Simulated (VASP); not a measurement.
# MgF2 (Sellaite): NMR shieldings, part 5 of 5

Wanted: the shieldings and field gradients at the nuclei of MgF2 (Sellaite). The cell is of the rutile type, one of the forms listed for this formula. The start is a cell from a database of measured crystal structures.

VASP 6.6.1, plane waves and PAW; the level of theory is named at each step.

So far. Step 2 (Ground state): The cell has a gap of 7.09 eV on this mesh and a pressure of +3.7 GPa, which holds the misfit of the given cell and coordinates with this functional, and any error of cutoff, mesh and data sets.

## Step 4: Another functional (continued)

Level of this step: chemical shifts by linear response (GIPAW), LDA; plane waves and PAW (Mg, F) (VASP).

Parts of OUTCAR (step 4):

```text
 Found     30 irreducible k-points:

   NELECT =      32.0000    total number of electrons

  Total       -1.9319713     -1.9319713     -2.0567604      0.0000000      0.0000000      0.0000000
  in kB      -47.4136343    -47.4136343    -50.4761561      0.0000000      0.0000000      0.0000000
  external PRESSURE =     -48.4344749 kB  Pullay stress =       0.0000000 kB

 POSITION                                       TOTAL-FORCE (eV/Angst)
 -----------------------------------------------------------------------------------
      2.31250      2.31250      1.52600         0.000000      0.000000      0.000000
      0.00000      0.00000      0.00000         0.000000      0.000000      0.000000
      3.71387      0.91113      1.52600         0.040717     -0.040717      0.000000
      3.22363      3.22363      0.00000        -0.040717     -0.040717      0.000000
      0.91113      3.71387      1.52600        -0.040717      0.040717      0.000000
      1.40137      1.40137      0.00000         0.040717      0.040717     -0.000000
 -----------------------------------------------------------------------------------
    total drift:                                0.000000     -0.000000     -0.000000

 Electric field gradients after diagonalization (V/A^2)
 (convention: |V_zz| > |V_xx| > |V_yy|)
----------------------------------------------------------------------
 ion       V_xx      V_yy      V_zz     asymmetry (V_yy - V_xx)/ V_zz
----------------------------------------------------------------------
   1      -4.913    -1.693     6.606       0.487
   2      -4.913    -1.693     6.606       0.487
   3      32.198    16.324   -48.522       0.327
   4      32.198    16.324   -48.522       0.327
   5      32.198    16.324   -48.522       0.327
   6      32.198    16.324   -48.522       0.327
----------------------------------------------------------------------

  ORBITAL MAGNETIC SUSCEPTIBILITY, excluding core contribution
 -------------------------------------------------------------
  Approximate magnetic susceptibility, pGv (10^-6 cm^3/mole)
     1        -32.246154         -0.000000          0.000000
     2          0.000000        -32.246154          0.000000
     3          0.000000          0.000000        -31.256132
 -------------------------------------------------------------
  Approximate magnetic susceptibility, vGv (10^-6 cm^3/mole)
     1        -35.371519         -0.000000          0.000000
     2         -0.000000        -35.371519          0.000000
     3          0.000000          0.000000        -33.882050

  BDIR labels direction of applied magnetic field (i.e. B0)
  For BDIR==1, B0 along x-axis, etc.
  Induced field listed along cartesian directions for each BDIR
 ------------------------------------------------------------------------------------------
                 EXCLUDING G=0 CONTRIBUTION              INCLUDING G=0 CONTRIBUTION
 ------------------------------------------------------------------------------------------
  ion  BDIR            X           Y           Z                X           Y           Z
          (   iso_shield        span        skew ) (   iso_shield        span        skew )
 ------------------------------------------------------------------------------------------
    1     1     560.6239     -4.5566      0.0000         569.1944     -4.5566      0.0000
          2      -4.5566    560.6239      0.0000          -4.5566    569.1944      0.0000
          3       0.0000      0.0000    569.1110           0.0000      0.0000    577.4706
          (     563.4529     13.0437     -0.3973 ) (     571.9532     12.8328     -0.4203 )

    2     1     560.6239      4.5566      0.0000         569.1944      4.5566      0.0000
          2       4.5566    560.6239      0.0000           4.5566    569.1944      0.0000
          3       0.0000      0.0000    569.1110           0.0000      0.0000    577.4706
          (     563.4529     13.0437     -0.3973 ) (     571.9532     12.8328     -0.4203 )

    3     1     341.5514    -17.9227     -0.0000         350.1220    -17.9227     -0.0000
          2     -17.9227    341.5514      0.0000         -17.9227    350.1220      0.0000
          3       0.0000     -0.0000    338.8483           0.0000     -0.0000    347.2079
          (     340.6504     35.8453      0.1508 ) (     349.1507     35.8453      0.1626 )

    4     1     341.5514     17.9227     -0.0000         350.1220     17.9227     -0.0000
          2      17.9227    341.5514     -0.0000          17.9227    350.1220     -0.0000
          3       0.0000      0.0000    338.8483           0.0000      0.0000    347.2079
          (     340.6504     35.8453      0.1508 ) (     349.1507     35.8453      0.1626 )

    5     1     341.5514    -17.9227     -0.0000         350.1220    -17.9227     -0.0000
          2     -17.9227    341.5514      0.0000         -17.9227    350.1220      0.0000
          3       0.0000     -0.0000    338.8483           0.0000     -0.0000    347.2079
          (     340.6504     35.8453      0.1508 ) (     349.1507     35.8453      0.1626 )

    6     1     341.5514     17.9227     -0.0000         350.1220     17.9227     -0.0000
          2      17.9227    341.5514     -0.0000          17.9227    350.1220     -0.0000
          3       0.0000      0.0000    338.8483           0.0000      0.0000    347.2079
          (     340.6504     35.8453      0.1508 ) (     349.1507     35.8453      0.1626 )
 ------------------------------------------------------------------------------------------

[... 10 parts as in an earlier step ...]

[... 1 further part left out ...]
```

The PAW data sets were made with PBE, though LDA sets exist; this is a small mismatch.

Numbers from this step:

```
free energy (TOTEN)            : -34.83 eV
Fermi energy                   : -1.498 eV
pressure                       : -4.843 GPa
gap on the k-mesh              : 6.772 eV
least direct gap on the k-mesh : 6.772 eV
```

Valence and core; the G = 0 term is that of a spherical sample. NMR shielding, by row:

```
atom  isotropic shielding (ppm)  span (ppm)     skew  isotropic shielding without the G = 0 term (ppm)
 Mg1                        572       12.83  -0.4203                                             563.5
 Mg2                        572       12.83  -0.4203                                             563.5
  F3                      349.2       35.85   0.1626                                             340.6
  F4                      349.2       35.85   0.1626                                             340.6
  F5                      349.2       35.85   0.1626                                             340.6
  F6                      349.2       35.85   0.1626                                             340.6
```

Electric field gradients, by row:

```csv
atom,Vxx (V/Å²),Vyy (V/Å²),Vzz (V/Å²),asymmetry
Mg1,-4.913,-1.693,6.606,0.487
Mg2,-4.913,-1.693,6.606,0.487
F3,32.2,16.32,-48.52,0.327
F4,32.2,16.32,-48.52,0.327
F5,32.2,16.32,-48.52,0.327
F6,32.2,16.32,-48.52,0.327
```

Against the first run the largest change is -13.0 ppm, on F3.

## Step 5: Summary

This step: chemical shifts by linear response (GIPAW), PBE, LDA; plane waves and PAW (VASP 6.6.1).

No new run; the numbers come from the runs before.

Isotropic shieldings. Cost is wall time times ranks on a shared host. Shieldings by setting:

```
               run  ENCUT (eV)  k mesh  Mg1 a (ppm)  F3 f (ppm)  cost (core minutes)
         first run         560   4x4x8        577.5       362.1                21.24
another functional         560   4x4x8          572       349.2                19.97
```

## Step 6: Results

| Quantity | Value |
| --- | --- |
| Mg, isotropic shielding | 577.5 ppm |
| F, isotropic shielding | 362.1 ppm |

**Reading.** At PBE the isotropic shieldings are Mg 577.5 ppm; F 362.1 ppm. The widest tensor is that of F3, with a span (largest less smallest principal value) of 34.4 ppm. The largest field gradient is Vzz = -48.1 V/Å² at F3. Against the first shielding run, the one with another functional moves the shieldings by at most 13 ppm. Shifts were not obtained, since a shift is the shielding of a reference compound, computed alike, less these values. The G = 0 term is the part set by the sample's shape, taken here for a sphere. No finer mesh was run. The cell is of the rutile type, one of the forms listed for this formula. The given cell is kept, although it stands at +3.7 GPa at PBE and ENCUT = 560 eV, which holds the mismatch of the given cell with this functional and any basis-set error.

Wall times in the study that this comes from, which may hold more runs than are used here (VASP, MgF2, 6 atoms), all on 2 MPI ranks of AMD EPYC 7R43 (Zen 3), shared host:

| run | level | k-mesh | cutoff | wall time |
| --- | --- | --- | --- | --- |
| SCF | PBE | 4×4×6 | 520 eV | 20 s |
| NMR shieldings and field gradients | PBE | 4×4×8 | 560 eV | 11 min |
| NMR shieldings and field gradients | LDA | 4×4×8 | 560 eV | 10 min |

[Lines on the potential files, build, host, timing and source positions are cut from VASP's logs without a mark.]

[Logs are printed without paths, hosts, clocks, repeated set-up lines and the standing remarks that a program may print on its own settings, such as how far it seeks lower states.]

[Hosts, paths, dates, database ids (printed as entryN), source tags and the programs' standing remarks are cut or masked in the printed files.]
